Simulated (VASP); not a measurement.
# Cu3Sb (Pm-3m) in VASP: single point with PBEsol

Aim: the single point of Cu3Sb with PBEsol.

All numbers are computed with VASP 6.6.1; they aren't measurements. Logs are shortened: lines on timing, memory, paths and dates and some standing lists are left out, and cuts for length are marked.

## (1) The cell of the first run

Symmetry: Pm-3m, No. 221, cubic system. The conventional cell has a = 3.897 Å, b = 3.897 Å, c = 3.897 Å, α = 90.00°, β = 90.00°, γ = 90.00°. Cu (site symmetry 4/mmm) has 8 Cu at 2.76 Å and 4 Sb at 2.76 Å within 3.6 Å. Sb (site symmetry m-3m) has 12 Cu at 2.76 Å within 3.6 Å.

## (2) Single point, PBEsol

Contents of INCAR:

```
ALGO = Normal
EDIFF = 1E-6
ENCUT = 520
GGA = PS
ISIF = 2
ISMEAR = 0
LASPH = True
LCHARG = False
LREAL = False
LWAVE = False
NBANDS = 27
NELM = 80
PREC = Accurate
SIGMA = 0.1
```

Contents of KPOINTS:

```
k-points
0
Gamma
  11 11 11
```

Contents of POSCAR:

```
Cu3Sb
1.0
    3.8973370000      0.0000000000      0.0000000000
    0.0000000000      3.8973370000      0.0000000000
    0.0000000000      0.0000000000      3.8973370000
Cu Sb
3 1
Direct
    0.5000000000      0.5000000000      0.0000000000
    0.5000000000      0.0000000000      0.5000000000
    0.0000000000      0.5000000000      0.5000000000
    0.0000000000      0.0000000000      0.0000000000
```

Potentials or basis: VASP PAW PBE potentials, release 64 (Cu, Sb).

The run is started by

```sh
$ cat potpaw_PBE.64/Cu/POTCAR potpaw_PBE.64/Sb/POTCAR > POTCAR
$ mpirun -np 1 vasp_std > vasp.out
```

OUTCAR:

```text
EDIFF = 1E-6
   ENCUT = 520
   GGA = PS
   ISIF = 2
   ISMEAR = 0
   LASPH = True
   LREAL = False
   NELM = 80
   PREC = Accurate

 ion  position               nearest neighbor table
   1  0.500  0.500  0.000-   2 2.76   3 2.76   4 2.76   2 2.76   3 2.76   2 2.76   4 2.76   2 2.76
                             3 2.76   4 2.76   3 2.76   4 2.76
   2  0.500  0.000  0.500-   1 2.76   3 2.76   4 2.76   1 2.76   4 2.76   1 2.76   3 2.76   1 2.76
                             3 2.76   4 2.76   4 2.76   3 2.76
   3  0.000  0.500  0.500-   1 2.76   2 2.76   4 2.76   1 2.76   4 2.76   2 2.76   4 2.76   4 2.76
                             1 2.76   2 2.76   1 2.76   2 2.76
   4  0.000  0.000  0.000-   1 2.76   2 2.76   3 2.76   2 2.76   3 2.76   1 2.76   3 2.76   3 2.76
                             1 2.76   2 2.76   2 2.76   1 2.76

  LATTYP: Found a simple cubic cell.
 ALAT       =     3.8973370000

  Lattice vectors:

 A1 = (   3.8973370000,   0.0000000000,   0.0000000000)
 A2 = (   0.0000000000,   3.8973370000,   0.0000000000)
 A3 = (   0.0000000000,   0.0000000000,   3.8973370000)

Analysis of symmetry for initial positions (statically):
=====================================================================
 Subroutine PRICEL returns:
 Original cell was already a primitive cell.

 Routine SETGRP: Setting up the symmetry group for a
 simple cubic supercell.

 Subroutine GETGRP returns: Found 48 space group operations
 (whereof 48 operations were pure point group operations)
 out of a pool of 48 trial point group operations.

The static configuration has the point symmetry O_h .

Analysis of symmetry for dynamics (positions and initial velocities):
=====================================================================
 Subroutine PRICEL returns:
 Original cell was already a primitive cell.

 Routine SETGRP: Setting up the symmetry group for a
 simple cubic supercell.

 Subroutine GETGRP returns: Found 48 space group operations
 (whereof 48 operations were pure point group operations)
 out of a pool of 48 trial point group operations.

The dynamic configuration has the point symmetry O_h .

 Subroutine INISYM returns: Found 48 space group operations
 (whereof 48 operations are pure point group operations),
 and found     1 'primitive' translations

----------------------------------------------------------------------------------------

                                     Primitive cell

  volume of cell :      59.1976

  direct lattice vectors                    reciprocal lattice vectors
     3.897337000  0.000000000  0.000000000     0.256585458  0.000000000  0.000000000
     0.000000000  3.897337000  0.000000000     0.000000000  0.256585458  0.000000000
     0.000000000  0.000000000  3.897337000     0.000000000  0.000000000  0.256585458

  length of vectors
     3.897337000  3.897337000  3.897337000     0.256585458  0.256585458  0.256585458

  position of ions in fractional coordinates (direct lattice)
     0.500000000  0.500000000  0.000000000
     0.500000000  0.000000000  0.500000000
     0.000000000  0.500000000  0.500000000
     0.000000000  0.000000000  0.000000000

  ion indices of the primitive-cell ions
   primitive index   ion index
                 1           1
                 2           2
                 3           3
                 4           4

----------------------------------------------------------------------------------------

 KPOINTS: k-points

Automatic generation of k-mesh.
 Grid dimensions read from file:
 generate k-points for:   11   11   11

 Generating k-lattice:

  Cartesian coordinates                     Fractional coordinates (reciprocal lattice)
     0.023325951  0.000000000  0.000000000     0.090909091  0.000000000  0.000000000
     0.000000000  0.023325951  0.000000000     0.000000000  0.090909091  0.000000000
     0.000000000  0.000000000  0.023325951     0.000000000  0.000000000  0.090909091

  Length of vectors
     0.023325951  0.023325951  0.023325951

  Shift w.r.t. Gamma in fractional coordinates (k-lattice)
     0.000000000  0.000000000  0.000000000

 Subroutine IBZKPT returns following result:
 ===========================================

 Found     56 irreducible k-points:

 Following reciprocal coordinates:
            Coordinates               Weight
  0.000000  0.000000  0.000000      1.000000
  0.090909  0.000000  0.000000      6.000000
  0.181818  0.000000  0.000000      6.000000
  0.272727  0.000000  0.000000      6.000000
  0.363636  0.000000  0.000000      6.000000
  0.454545  0.000000  0.000000      6.000000
[... 16 lines left out ...]
  0.181818  0.090909  0.090909     24.000000
  0.272727  0.090909  0.090909     24.000000
 [... further k-points ...]
   k-points           NKPTS =     56   k-points in BZ     NKDIM =     56   number of bands    NBANDS=     27
   number of dos      NEDOS =    301   number of ions     NIONS =      4
   total plane-waves  NPLWV =  27000
   dimension x,y,z NGX =    30 NGY =   30 NGZ =   30
   dimension x,y,z NGXF=    60 NGYF=   60 NGZF=   60
   ions per type =               3   1
   NGX,Y,Z   is equivalent  to a cutoff of  12.80, 12.80, 12.80 a.u.
   NGXF,Y,Z  is equivalent  to a cutoff of  25.59, 25.59, 25.59 a.u.
 SYSTEM =  unknown system
   PREC   = accura    normal or accurate (medium, high low for compatibility)
   ISTART =      0    job   : 0-new  1-cont  2-samecut
   ICHARG =      2    charge: 1-file 2-atom 10-const
   ISPIN  =      1    spin polarized calculation?
   LNONCOLLINEAR =      F non collinear calculations
   LSORBIT =      F    spin-orbit coupling
   LASPH  =      T    aspherical Exc in radial PAW
   ENCUT  =  520.0 eV  38.22 Ry    6.18 a.u.   7.25  7.25  7.25*2*pi/ulx,y,z
   NELM   =     80;   NELMIN=  2; NELMDL= -5     # of ELM steps
   EDIFF  = 0.1E-05   stopping-criterion for ELM
   LREAL  =      F    real-space projection
   EDIFFG = 0.1E-04   stopping-criterion for IOM
   NSW    =      0    number of steps for IOM
   IBRION =     -1    ionic relax: 0-MD 1-quasi-New 2-CG
   NFREE  =      0    steps in history (QN), initial steepest desc. (CG)
   ISIF   =      2    stress and relaxation
   ISYM   =      2    0-nonsym 1-usesym 2-fastsym
   POTIM  = 0.5000    time-step for ionic-motion
   TEBEG  =    0.0;   TEEND  =   0.0 temperature during run
   PSTRESS=    0.0 pullay stress
   NELECT =      38.0000    total number of electrons
   NUPDOWN=      -1.0000    fix difference up-down
   EMIN   =  10.00;   EMAX   =-10.00  energy-range for DOS
   EFERMI =   0.00;   METHOD = LEGACY
   ISMEAR =     0;   SIGMA  =   0.10  broadening in eV -4-tet -1-fermi 0-gaus
   EFERMI_NEDOS =   21; number of points for ismear=-14 and -15
   IALGO  =     38    algorithm
   IMIX   =      4    mixing-type and parameters
     AMIX     =   0.40;   BMIX     =  1.00
     AMIX_MAG =   1.60;   BMIX_MAG =  1.00
  volume/ion in A,a.u.               =      14.80        99.87
  Fermi-wavevector in a.u.,A,eV,Ry     =   1.412217  2.668703 27.134868  1.994357
  Thomas-Fermi vector in A             =   2.533988
   LORBIT       =      0    0 simple, 1 ext, 2 COOP (PROOUT), +10 PAW based schemes
   GGA     = PS    functional components
   LHFCALC =     F    Hartree Fock is set to
   AEXX    =    0.0000 exact exchange contribution
   IVDW    =     0    specifies the selected vdW correction
   LEPSILON=     F    determine dielectric tensor
   LRPA    =     F    only Hartree local field effects (RPA)
 non-spin polarized calculation
 Gauss-broadening in eV      SIGMA  =   0.10
  energy-cutoff  :      520.00
  volume of cell :       59.20
 maximum number of plane-waves:      1612
 NGX is ok and might be reduce to    30
   NGX = 15   NGY = 15   NGZ = 15

 number of electron      37.9999993 magnetization

 Free energy of the ion-electron system (eV)
  ---------------------------------------------------
  ext. energy  EPLUGINS =         0.00000000
  ---------------------------------------------------
  free energy    TOTEN  =       -17.18221327 eV

  energy without entropy =      -17.17755347  energy(sigma->0) =      -17.17988337

 E-fermi :   8.6839     XC(G=0): -12.0994

 val. band max:        8.6659751445   @ k =   0.4545   0.0909   0.0000
 cond. band min:       8.8325185503   @ k =   0.4545   0.4545   0.1818
 fundamental gap:      0.1665434058
 Fermi energy:         8.6838696380

 k-point     1 :       0.0000    0.0000    0.0000
  band No.  band energies     occupation
      1      -3.7549      2.00000
      2       3.7878      2.00000
      3       4.4387      2.00000
      4       4.4387      2.00000
      5       4.7232      2.00000
      6       4.7232      2.00000
[... 19 lines left out ...]
     26      17.6203      0.00000
     27      17.6203      0.00000

 k-point     2 :       0.0909    0.0000    0.0000
  band No.  band energies     occupation
      1      -3.6830      2.00000
      2       3.7572      2.00000
      3       4.2909      2.00000
      4       4.4797      2.00000
      5       4.7023      2.00000
      6       4.7023      2.00000
[... 19 lines left out ...]
     26      17.1986      0.00000
     27      17.3953      0.00000

 k-point     3 :       0.1818    0.0000    0.0000
  band No.  band energies     occupation
      1      -3.4731      2.00000
      2       3.3068      2.00000
      3       4.1415      2.00000
      4       4.5971      2.00000
      5       4.6336      2.00000
      6       4.6336      2.00000
[... 19 lines left out ...]
     26      16.2744      0.00000
     27      17.4539      0.00000

 k-point     4 :       0.2727    0.0000    0.0000
  band No.  band energies     occupation
      1      -3.1472      2.00000
      2       2.3793      2.00000
      3       4.2470      2.00000
      4       4.5266      2.00000
      5       4.5266      2.00000
      6       4.7728      2.00000
[... 19 lines left out ...]
     26      15.7048      0.00000
     27      17.9086      0.00000
[... 516 lines left out ...]
      4       4.2621      2.00000
      5       4.5800      2.00000
      6       4.7595      2.00000
[... 19 lines left out ...]
     26      17.0371      0.00000
     27      17.0371      0.00000

 k-point    23 :       0.1818    0.0909    0.0909
  band No.  band energies     occupation
      1      -3.3331      2.00000
      2       3.3589      2.00000
      3       4.0497      2.00000
      4       4.3362      2.00000
      5       4.5052      2.00000
      6       4.7502      2.00000
[... 19 lines left out ...]
     26      16.7645      0.00000
     27      17.0643      0.00000

 k-point    24 :       0.2727    0.0909    0.0909
  band No.  band energies     occupation
      1      -3.0119      2.00000
      2       2.4809      2.00000
      3       4.0925      2.00000
      4       4.3794      2.00000
      5       4.4680      2.00000
      6       4.8077      2.00000
[... 19 lines left out ...]
     26      16.3451      0.00000
     27      16.4662      0.00000

 [... further k-points ...]
[... 5 lines left out ...]
  --------------------------------------------------------------------------------------
  -------------------------------------------------------------------------------------
  Total       -1.5973121     -1.5973121     -1.5973121      0.0000000      0.0000000     -0.0000000
  in kB      -43.2311188    -43.2311188    -43.2311188      0.0000000      0.0000000     -0.0000000
  external PRESSURE =     -43.2311188 kB  Pullay stress =       0.0000000 kB

 VOLUME and BASIS-vectors are now :
 -----------------------------------------------------------------------------
  energy-cutoff  :      520.00
  volume of cell :       59.20
      direct lattice vectors                 reciprocal lattice vectors
     3.897337000  0.000000000  0.000000000     0.256585458  0.000000000  0.000000000
     0.000000000  3.897337000  0.000000000     0.000000000  0.256585458  0.000000000
     0.000000000  0.000000000  3.897337000     0.000000000  0.000000000  0.256585458

 POSITION                                       TOTAL-FORCE (eV/Angst)
 -----------------------------------------------------------------------------------
      1.94867      1.94867      0.00000         0.000000      0.000000      0.000000
      1.94867      0.00000      1.94867         0.000000      0.000000      0.000000
      0.00000      1.94867      1.94867         0.000000      0.000000      0.000000
      0.00000      0.00000      0.00000         0.000000      0.000000      0.000000
 -----------------------------------------------------------------------------------
    total drift:                                0.000000      0.000000     -0.000000

  FREE ENERGIE OF THE ION-ELECTRON SYSTEM (eV)
  ---------------------------------------------------
  free  energy   TOTEN  =       -17.1822132748 eV

  energy  without entropy=      -17.1775534738  energy(sigma->0) =      -17.17988337
```

Run time: 61 s. Hardware: 1 thread of AMD EPYC 7R43 (Zen 3), shared host; peak memory 0.18 GiB.

What came out:

- Free energy: -17.1822 eV
- Pressure: -4.3 GPa
- Band gap on the k mesh: zero (band 19 reaches 9.56 eV, above the bottom of band 20 at 7.12 eV)

Caveat: the PAW data sets were made with another functional, which shifts forces and pressure a little; spin-orbit coupling is left out, which moves the levels of the heavy elements.
